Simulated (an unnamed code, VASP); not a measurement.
**Cross-check of SnO2 (Cassiterite) between VASP and the unnamed code**

One calculation is typed for both programs; each brings its own data sets. How far apart do they land? The cell is taken from a series of runs on this material, whose earlier steps may have relaxed, scaled, displaced or heated it; both programs get it as it stands.

Main program and level: unnamed code; plane waves, with VASP 6.6.1 beside it; LDA.

### 1. The structure

It takes space group P4_2/mnm (No. 136, tetragonal). The conventional cell has a = 4.738 Å, b = 4.738 Å, c = 3.187 Å, α = 90.00°, β = 90.00°, γ = 90.00°. Sn has 6 O at 2.05 to 2.06 Å nearest. Nearest to O lie 3 Sn at 2.05 to 2.06 Å. Farther neighbours and most contacts between anions are not listed.

Structure file:

```cif
data_structure
_symmetry_space_group_name_H-M 'P4_2/mnm'
_symmetry_Int_Tables_number 136
_cell_length_a 4.7380
_cell_length_b 4.7380
_cell_length_c 3.1865
_cell_angle_alpha 90.000
_cell_angle_beta 90.000
_cell_angle_gamma 90.000
_cell_volume 71.53
loop_
_atom_site_label
_atom_site_type_symbol
_atom_site_symmetry_multiplicity
_atom_site_Wyckoff_symbol
_atom_site_fract_x
_atom_site_fract_y
_atom_site_fract_z
_atom_site_occupancy
Sn1 Sn 2 a 0.00000 0.00000 0.00000 1
O1 O 4 f 0.30710 0.30710 0.00000 1
```

### 2. VASP: dielectric response, LDA

The response to a field tests empty states and converges slowly with the mesh.

Lines of VASP's logs that name or quote its potential files are left out.

The input, INCAR:

```
SYSTEM = SnO2
PREC = Accurate
ENCUT = 520
EDIFF = 1E-08
NELM = 120
ISMEAR = 0
SIGMA = 0.01
LREAL = .FALSE.
ALGO = Normal
GGA = CA
NBANDS = 32
LORBIT = 11
LWAVE = .FALSE.
LCHARG = .FALSE.
ISIF = 2
LEPSILON = .TRUE.
LASPH = .TRUE.
GGA_COMPAT = .FALSE.
EFERMI = MIDGAP
KPAR = 2
```

The input, POSCAR:

```
SnO2
1.0
    4.7380000000      0.0000000000      0.0000000000
    0.0000000000      4.7380000000      0.0000000000
    0.0000000000      0.0000000000      3.1865000000
Sn O
2 4
Direct
    0.0000000000      0.0000000000      0.0000000000
    0.5000000000      0.5000000000      0.5000000000
    0.3071000000      0.3071000000      0.0000000000
    0.1929000000      0.8071000000      0.5000000000
    0.6929000000      0.6929000000      0.0000000000
    0.8071000000      0.1929000000      0.5000000000
```

The input, KPOINTS:

```
Automatic mesh
0
Gamma
5 5 7
0 0 0
```

The projector-augmented-wave data sets are Sn_d and O (LDA family, release 64).

Launch:

```
$ mpirun -np 2 vasp_std
```

Numbers of over 12 decimals in the logs are rounded to 6 here.

Log:

```text
[banner, memory and clock lines left out]
running    2 mpi-ranks, on    1 nodes
 distrk:  each k-point on    1 cores,    2 groups
 distr:  one band on    1 cores,    1 groups

 POSCAR found type information on POSCAR SnO
 POSCAR found :  2 types and       6 ions
 LDA part: xc-table for (Slater(with rela. corr.)+CA(PZ))
 , standard interpolation
 POSCAR, INCAR and KPOINTS ok, starting setup
 FFT: planning ... GRIDC
 FFT: planning ... GRID_SOFT
 FFT: planning ... GRID
 WAVECAR not read
 entering main loop
       N       E                     dE             d eps       ncg     rms          rms(c)
DAV:   1     0.628006635472E+03    0.62801E+03   -0.26373E+04  1680   0.252E+03
DAV:   2     0.469202589881E+02   -0.58109E+03   -0.55464E+03  1720   0.670E+02
DAV:   3    -0.439208248294E+02   -0.90841E+02   -0.89304E+02  1760   0.220E+02
DAV:   4    -0.483021166256E+02   -0.43813E+01   -0.43684E+01  1840   0.538E+01
DAV:   5    -0.484425689165E+02   -0.14045E+00   -0.14041E+00  1952   0.972E+00    0.158E+01
DAV:   6    -0.423311965752E+02    0.61114E+01   -0.22082E+01  2520   0.703E+01    0.615E+00
DAV:   7    -0.423706473721E+02   -0.39451E-01   -0.21213E+00  1768   0.843E+00    0.325E+00
DAV:   8    -0.422946635838E+02    0.75984E-01   -0.29764E-01  2376   0.525E+00    0.754E-01
DAV:   9    -0.422775719754E+02    0.17092E-01   -0.68858E-02  2464   0.387E+00    0.135E-01
DAV:  10    -0.422777186885E+02   -0.14671E-03   -0.47429E-03  2216   0.603E-01    0.494E-02
DAV:  11    -0.422777246999E+02   -0.60114E-05   -0.23924E-04  2464   0.209E-01    0.223E-02
DAV:  12    -0.422777280691E+02   -0.33692E-05   -0.23773E-05  2256   0.468E-02    0.148E-02
DAV:  13    -0.422777243988E+02    0.36702E-05   -0.12730E-05  2512   0.436E-02    0.172E-03
DAV:  14    -0.422777245018E+02   -0.10296E-06   -0.14777E-06  1784   0.866E-03    0.826E-04
DAV:  15    -0.422777245068E+02   -0.49959E-08   -0.66206E-08  2008   0.203E-03
   1 F= -.42277725E+02 E0= -.42277725E+02  d E =0.000000E+00
 Linear response reoptimize wavefunctions to high precision
DAV:   1    -0.422777245032E+02    0.36061E-08   -0.19011E-08  1768   0.169E-03
DAV:   2    -0.422777245032E+02   -0.60936E-10   -0.12711E-09  1224   0.244E-04
DAV:   3    -0.422777245034E+02   -0.12733E-09   -0.20715E-10  1136   0.116E-04
 Linear response G [H, r] |phi>, progress :
  Direction:   1
       N       E                     dE             d eps       ncg     rms
RMM:   1    -0.132914194206E+03   -0.13291E+03    0.13894E+03  1893   0.336E+02
RMM:   2    -0.161965668948E+03   -0.29051E+02   -0.86313E+01  2782   0.678E+01
RMM:   3    -0.164583431988E+03   -0.26178E+01   -0.37375E+00  2883   0.159E+01
RMM:   4    -0.164896581469E+03   -0.31315E+00   -0.58251E-02  3030   0.407E+00
RMM:   5    -0.164950898109E+03   -0.54317E-01   -0.68576E-02  2989   0.133E+00
RMM:   6    -0.164951651266E+03   -0.75316E-03   -0.82595E-03  3075   0.501E-01
RMM:   7    -0.164952508675E+03   -0.85741E-03   -0.42376E-03  3064   0.193E-01
RMM:   8    -0.164952441488E+03    0.67187E-04   -0.64892E-04  3134   0.700E-02
RMM:   9    -0.164952448551E+03   -0.70626E-05   -0.18788E-04  3165   0.277E-02
RMM:  10    -0.164952456509E+03   -0.79580E-05   -0.10094E-04  3191   0.120E-02
RMM:  11    -0.164952463224E+03   -0.67149E-05    0.22441E-05  3129   0.599E-03
RMM:  12    -0.164952462110E+03    0.11132E-05   -0.14210E-04  3015   0.344E-03
RMM:  13    -0.164952464765E+03   -0.26546E-05   -0.93729E-05  2864   0.281E-03
RMM:  14    -0.164952480065E+03   -0.15299E-04   -0.40000E-04  2738   0.248E-03
RMM:  15    -0.164952473221E+03    0.68438E-05   -0.16608E-04  2630   0.243E-03
RMM:  16    -0.164952476686E+03   -0.34652E-05   -0.21002E-04  2590   0.238E-03
RMM:  17    -0.164952475669E+03    0.10165E-05   -0.20418E-04  2553   0.235E-03
 Linear response G [H, r] |phi>, progress :
  Direction:   2
       N       E                     dE             d eps       ncg     rms
RMM:   1    -0.130248158639E+03   -0.13025E+03    0.15014E+03  1890   0.342E+02
RMM:   2    -0.161408469673E+03   -0.31160E+02   -0.89602E+01  2765   0.694E+01
RMM:   3    -0.164278221875E+03   -0.28698E+01   -0.33212E+00  2891   0.160E+01
RMM:   4    -0.164640476894E+03   -0.36226E+00   -0.39711E-02  3035   0.405E+00
RMM:   5    -0.164693073321E+03   -0.52596E-01   -0.59161E-02  2990   0.133E+00
RMM:   6    -0.164695112275E+03   -0.20390E-02   -0.14881E-02  3093   0.487E-01
RMM:   7    -0.164695245479E+03   -0.13320E-03   -0.25562E-03  3033   0.175E-01
RMM:   8    -0.164695267966E+03   -0.22487E-04   -0.99570E-04  3126   0.652E-02
RMM:   9    -0.164695239468E+03    0.28499E-04   -0.33204E-05  3167   0.260E-02
RMM:  10    -0.164695276885E+03   -0.37417E-04    0.74674E-04  3173   0.103E-02
RMM:  11    -0.164695277510E+03   -0.62452E-06    0.10861E-04  3150   0.514E-03
RMM:  12    -0.164695247442E+03    0.30068E-04   -0.31285E-04  3007   0.296E-03
RMM:  13    -0.164695254519E+03   -0.70773E-05   -0.21499E-04  2823   0.242E-03
RMM:  14    -0.164695242613E+03    0.11906E-04    0.21798E-05  2679   0.214E-03
RMM:  15    -0.164695255961E+03   -0.13347E-04   -0.52958E-04  2512   0.209E-03
RMM:  16    -0.164695248549E+03    0.74114E-05   -0.90068E-05  2457   0.203E-03
RMM:  17    -0.164695257756E+03   -0.92073E-05   -0.10568E-04  2437   0.200E-03
 Linear response G [H, r] |phi>, progress :
  Direction:   3
[...]
N       E                     dE             d eps       ncg     rms          rms(c)
RMM:   1    -0.227359986229E+00   -0.22736E+00    0.21039E+00  1777   0.966E+00
RMM:   2    -0.732897113527E+00   -0.50554E+00   -0.25260E-01  2856   0.220E+00
RMM:   3    -0.736360429814E+00   -0.34633E-02   -0.97337E-03  2963   0.506E-01
RMM:   4    -0.736600985753E+00   -0.24056E-03   -0.14775E-03  3000   0.171E-01
RMM:   5    -0.736646487051E+00   -0.45501E-04   -0.26053E-04  3017   0.587E-02
RMM:   6    -0.736652696305E+00   -0.62093E-05   -0.40724E-05  3020   0.209E-02
RMM:   7    -0.736653970640E+00   -0.12743E-05   -0.70401E-06  3017   0.737E-03
RMM:   8    -0.736654203293E+00   -0.23265E-06   -0.15017E-06  2918   0.272E-03
RMM:   9    -0.736654253462E+00   -0.50168E-07   -0.28048E-07  2725   0.928E-04
RMM:  10    -0.736654254321E+00   -0.85955E-09   -0.19336E-08  2060   0.300E-04
 change of polarisation eV/A/(eV/A) component  2 :    -0.053     1.473    -0.101
 dielectric tensor                  component  2 :    -0.134     4.727    -0.256
 Linear response to external field (no local field effect), progress :
  Direction:   3
       N       E                     dE             d eps       ncg     rms          rms(c)
RMM:   1    -0.282975150003E+00   -0.28298E+00    0.21761E+00  1802   0.998E+00
RMM:   2    -0.746104554604E+00   -0.46313E+00   -0.22147E-01  2787   0.216E+00
RMM:   3    -0.751663055149E+00   -0.55585E-02   -0.11076E-02  2938   0.511E-01
RMM:   4    -0.751898412582E+00   -0.23536E-03   -0.13729E-03  2940   0.160E-01
RMM:   5    -0.751939718866E+00   -0.41306E-04   -0.26912E-04  2998   0.539E-02
RMM:   6    -0.751944808885E+00   -0.50900E-05   -0.38221E-05  2950   0.176E-02
RMM:   7    -0.751945742198E+00   -0.93331E-06   -0.61799E-06  2938   0.616E-03
RMM:   8    -0.751945857447E+00   -0.11525E-06   -0.11513E-06  2838   0.208E-03
RMM:   9    -0.751945888127E+00   -0.30680E-07   -0.92380E-08  2554   0.751E-04
RMM:  10    -0.751945888167E+00   -0.39619E-10   -0.85856E-08  1937   0.264E-04
 change of polarisation eV/A/(eV/A) component  3 :    -0.179    -0.101     1.504
 dielectric tensor                  component  3 :    -0.453    -0.256     4.804
 Linear response to external field, progress :
  Direction:   1
       N       E                     dE             d eps       ncg     rms          rms(c)
RMM:   1    -0.220845597351E+00   -0.22085E+00    0.21805E+00  2642   0.982E+00
RMM:   2    -0.693688499717E+00   -0.47284E+00   -0.26141E-01  4278   0.220E+00    0.136E+00
RMM:   3    -0.682587919913E+00    0.11101E-01   -0.30821E-02  4365   0.913E-01    0.767E-01
RMM:   4    -0.688291818172E+00   -0.57039E-02   -0.61437E-03  4350   0.499E-01    0.293E-01
RMM:   5    -0.698833452564E+00   -0.10542E-01   -0.26537E-03  4452   0.295E-01    0.409E-02
RMM:   6    -0.699162785162E+00   -0.32933E-03   -0.29789E-04  4455   0.946E-02    0.250E-02
RMM:   7    -0.699623133398E+00   -0.46035E-03   -0.11037E-04  4340   0.392E-02    0.336E-03
RMM:   8    -0.699584580876E+00    0.38553E-04    0.17560E-05  4359   0.118E-02    0.181E-03
RMM:   9    -0.699619716744E+00   -0.35136E-04   -0.11642E-05  4441   0.420E-03    0.328E-04
RMM:  10    -0.699615622612E+00    0.40941E-05    0.40541E-06  4608   0.143E-03    0.119E-04
RMM:  11    -0.699616304161E+00   -0.68155E-06   -0.18345E-06  4004   0.434E-04    0.420E-05
RMM:  12    -0.699616553564E+00   -0.24940E-06   -0.10467E-06  3097   0.181E-04    0.208E-05
RMM:  13    -0.699616699559E+00   -0.14600E-06   -0.20080E-06  2729   0.104E-04    0.315E-06
 change of polarisation eV/A/(eV/A) component  1 :     1.341    -0.034    -0.091
 dielectric tensor                  component  1 :     4.392    -0.087    -0.230
 Linear response to external field, progress :
  Direction:   2
       N       E                     dE             d eps       ncg     rms          rms(c)
RMM:   1    -0.220845608340E+00   -0.22085E+00    0.21805E+00  2642   0.982E+00
RMM:   2    -0.693686897706E+00   -0.47284E+00   -0.26116E-01  4279   0.220E+00    0.136E+00
RMM:   3    -0.682592868748E+00    0.11094E-01   -0.30929E-02  4366   0.913E-01    0.767E-01
RMM:   4    -0.688286459609E+00   -0.56936E-02   -0.61356E-03  4353   0.499E-01    0.294E-01
RMM:   5    -0.698835855521E+00   -0.10549E-01   -0.26703E-03  4449   0.296E-01    0.409E-02
RMM:   6    -0.699160069729E+00   -0.32421E-03   -0.29285E-04  4459   0.948E-02    0.252E-02
RMM:   7    -0.699623198467E+00   -0.46313E-03   -0.11450E-04  4340   0.392E-02    0.336E-03
RMM:   8    -0.699584509174E+00    0.38689E-04    0.18353E-05  4359   0.117E-02    0.181E-03
RMM:   9    -0.699619569109E+00   -0.35060E-04   -0.10012E-05  4443   0.417E-03    0.331E-04
RMM:  10    -0.699615725794E+00    0.38433E-05    0.42056E-06  4619   0.142E-03    0.117E-04
RMM:  11    -0.699616276866E+00   -0.55107E-06   -0.58640E-07  4026   0.423E-04    0.389E-05
RMM:  12    -0.699616480227E+00   -0.20336E-06    0.59259E-07  3045   0.178E-04    0.192E-05
RMM:  13    -0.699616566114E+00   -0.85887E-07    0.55540E-07  2639   0.106E-04    0.324E-06
 change of polarisation eV/A/(eV/A) component  2 :    -0.034     1.341    -0.137
 dielectric tensor                  component  2 :    -0.087     4.392    -0.347
 Linear response to external field, progress :
  Direction:   3
       N       E                     dE             d eps       ncg     rms          rms(c)
RMM:   1    -0.282975150003E+00   -0.28298E+00    0.21761E+00  1802   0.998E+00
RMM:   2    -0.746104639309E+00   -0.46313E+00   -0.22147E-01  2787   0.216E+00    0.137E+00
RMM:   3    -0.735968979908E+00    0.10136E-01   -0.19550E-02  2794   0.819E-01    0.788E-01
RMM:   4    -0.751613353055E+00   -0.15644E-01   -0.13724E-02  2800   0.702E-01    0.890E-02
RMM:   5    -0.753933419407E+00   -0.23201E-02   -0.69894E-04  2856   0.175E-01    0.243E-02
RMM:   6    -0.753935465222E+00   -0.20458E-05   -0.83670E-05  2831   0.523E-02    0.403E-03
RMM:   7    -0.753999803308E+00   -0.64338E-04   -0.10960E-05  2938   0.156E-02    0.105E-03
RMM:   8    -0.754038192943E+00   -0.38390E-04   -0.23431E-06  2988   0.475E-03    0.245E-04
RMM:   9    -0.754040959432E+00   -0.27665E-05   -0.19255E-07  2981   0.152E-03    0.125E-04
RMM:  10    -0.754037621641E+00    0.33378E-05   -0.17785E-07  2837   0.535E-04    0.350E-05
RMM:  11    -0.754037026562E+00    0.59508E-06    0.89466E-09  1980   0.189E-04    0.916E-06
 change of polarisation eV/A/(eV/A) component  3 :    -0.177    -0.100     1.444
 dielectric tensor                  component  3 :    -0.447    -0.252     4.653
 Born effective charges drift removed
```

Hardware: 2 MPI ranks of Intel Xeon 6975P-C (Granite Rapids), shared host.

From OUTCAR (step 2):

```text
ion  position               nearest neighbor table
   1  0.000  0.000  0.000-   4 2.05   6 2.05   4 2.05   6 2.05   5 2.06   3 2.06   2 3.71   2 3.71
                             2 3.71   2 3.71   2 3.71   2 3.71   2 3.71   2 3.71
   2  0.500  0.500  0.500-   3 2.05   5 2.05   3 2.05   5 2.05   4 2.06   6 2.06   1 3.71   1 3.71
                             1 3.71   1 3.71   1 3.71   1 3.71   1 3.71   1 3.71
   3  0.307  0.307  0.000-   2 2.05   2 2.05   1 2.06
   4  0.193  0.807  0.500-   1 2.05   1 2.05   2 2.06
   5  0.693  0.693  0.000-   2 2.05   2 2.05   1 2.06
   6  0.807  0.193  0.500-   1 2.05   1 2.05   2 2.06

  LATTYP: Found a simple tetragonal cell.
 ALAT       =     4.7380000000
 C/A-ratio  =     0.6725411566

 Subroutine GETGRP returns: Found 16 space group operations
 (whereof  8 operations were pure point group operations)

The static configuration has the point symmetry D_2h.
 The point group associated with its full space group is D_4h.

 Found     24 irreducible k-points:

   k-points           NKPTS =     24   k-points in BZ     NKDIM =     24   number of bands    NBANDS=     32

   dimension x,y,z NGX =    36 NGY =   36 NGZ =   24
   dimension x,y,z NGXF=    72 NGYF=   72 NGZF=   48

   ENCUT  =  520.0 eV  38.22 Ry    6.18 a.u.   8.81  8.81  5.92*2*pi/ulx,y,z

   NELECT =      52.0000    total number of electrons

 k-points in reciprocal lattice and weights: Automatic mesh
   0.00000000  0.00000000  0.00000000       0.006
   0.20000000  0.00000000  0.00000000       0.023
   0.40000000  0.00000000  0.00000000       0.023
   0.20000000  0.20000000  0.00000000       0.023
   0.40000000  0.20000000  0.00000000       0.046
   0.40000000  0.40000000  0.00000000       0.023
   0.00000000  0.00000000  0.14285714       0.011
   0.20000000  0.00000000  0.14285714       0.046
   0.40000000  0.00000000  0.14285714       0.046
[...]
0.40000000  0.20000000  0.42857143       0.091
   0.40000000  0.40000000  0.42857143       0.046

 average (electrostatic) potential at core
       1 -99.1975       2 -99.1975       3 -68.9944       4 -68.9944       5 -68.9944
       6 -68.9944

  Total       -0.0861446     -0.0861446      0.6049467     -0.0000000      0.0000000      0.0000000
  in kB       -1.9294552     -1.9294552     13.5495126     -0.0000000      0.0000000      0.0000000
  external PRESSURE =       3.2302007 kB  Pullay stress =       0.0000000 kB

  energy-cutoff  :      520.00
  volume of cell :       71.53
      direct lattice vectors                 reciprocal lattice vectors
     4.738000000  0.000000000  0.000000000     0.211059519  0.000000000  0.000000000
     0.000000000  4.738000000  0.000000000     0.000000000  0.211059519  0.000000000
     0.000000000  0.000000000  3.186500000     0.000000000  0.000000000  0.313823945

 POSITION                                       TOTAL-FORCE (eV/Angst)
 -----------------------------------------------------------------------------------
      0.00000      0.00000      0.00000         0.000000      0.000000     -0.000000
      2.36900      2.36900      1.59325         0.000000      0.000000     -0.000000
      1.45504      1.45504      0.00000        -0.127705     -0.127705      0.000000
      0.91396      3.82404      1.59325         0.127705     -0.127705     -0.000000
      3.28296      3.28296      0.00000         0.127705      0.127705     -0.000000
      3.82404      0.91396      1.59325        -0.127705      0.127705     -0.000000
 -----------------------------------------------------------------------------------
    total drift:                               -0.000000      0.000000      0.000000

 MACROSCOPIC STATIC DIELECTRIC TENSOR (including local field effects in DFT)
 ------------------------------------------------------
           4.392031    -0.000000     0.000000
           0.000000     4.392031     0.000000
           0.000000     0.000000     4.652536
 ------------------------------------------------------

 PIEZOELECTRIC TENSOR (including local field effects)  for field in x, y, z        (C/m^2)
          XX          YY          ZZ          XY          YZ          ZX
  --------------------------------------------------------------------------------
  x     0.00000     0.00000     0.00000     0.00000     0.00000     0.00000
  y     0.00000     0.00000     0.00000     0.00000     0.00000     0.00000
  z     0.00000     0.00000     0.00000     0.00000     0.00000     0.00000

 BORN EFFECTIVE CHARGES (including local field effects) (in |e|, cummulative output)
 ---------------------------------------------------------------------------------
 ion    1
    1     4.06794     0.44438     0.00000
    2     0.44438     4.06794     0.00000
    3     0.00000     0.00000     4.45818
 ion    2
    1     4.06794    -0.44438     0.00000
    2    -0.44438     4.06794     0.00000
    3     0.00000     0.00000     4.45818
 ion    3
    1    -2.03397    -0.69260     0.00000
    2    -0.69260    -2.03397     0.00000
    3     0.00000     0.00000    -2.22909
 ion    4
    1    -2.03397     0.69260     0.00000
    2     0.69260    -2.03397     0.00000
    3     0.00000     0.00000    -2.22909
 ion    5
    1    -2.03397    -0.69260     0.00000
    2    -0.69260    -2.03397     0.00000
    3     0.00000     0.00000    -2.22909
 ion    6
    1    -2.03397     0.69260     0.00000
    2     0.69260    -2.03397     0.00000
    3     0.00000     0.00000    -2.22909
```

The dielectric response converges more slowly with the mesh than energies do, so tensor and charges may still move on a finer one.

(Continued in part 2 of 2.)

[Lines on the potential files, build, host, timing and source positions are cut from VASP's logs without a mark.]

[Logs are printed without paths, hosts, clocks, repeated set-up lines and the standing remarks that a program may print on its own settings, such as how far it seeks lower states.]

[Hosts, paths, dates, database ids (printed as entryN), source tags and the programs' standing remarks are cut or masked in the printed files.]

[VASP runs that did not converge can be left out without a line of their own.]
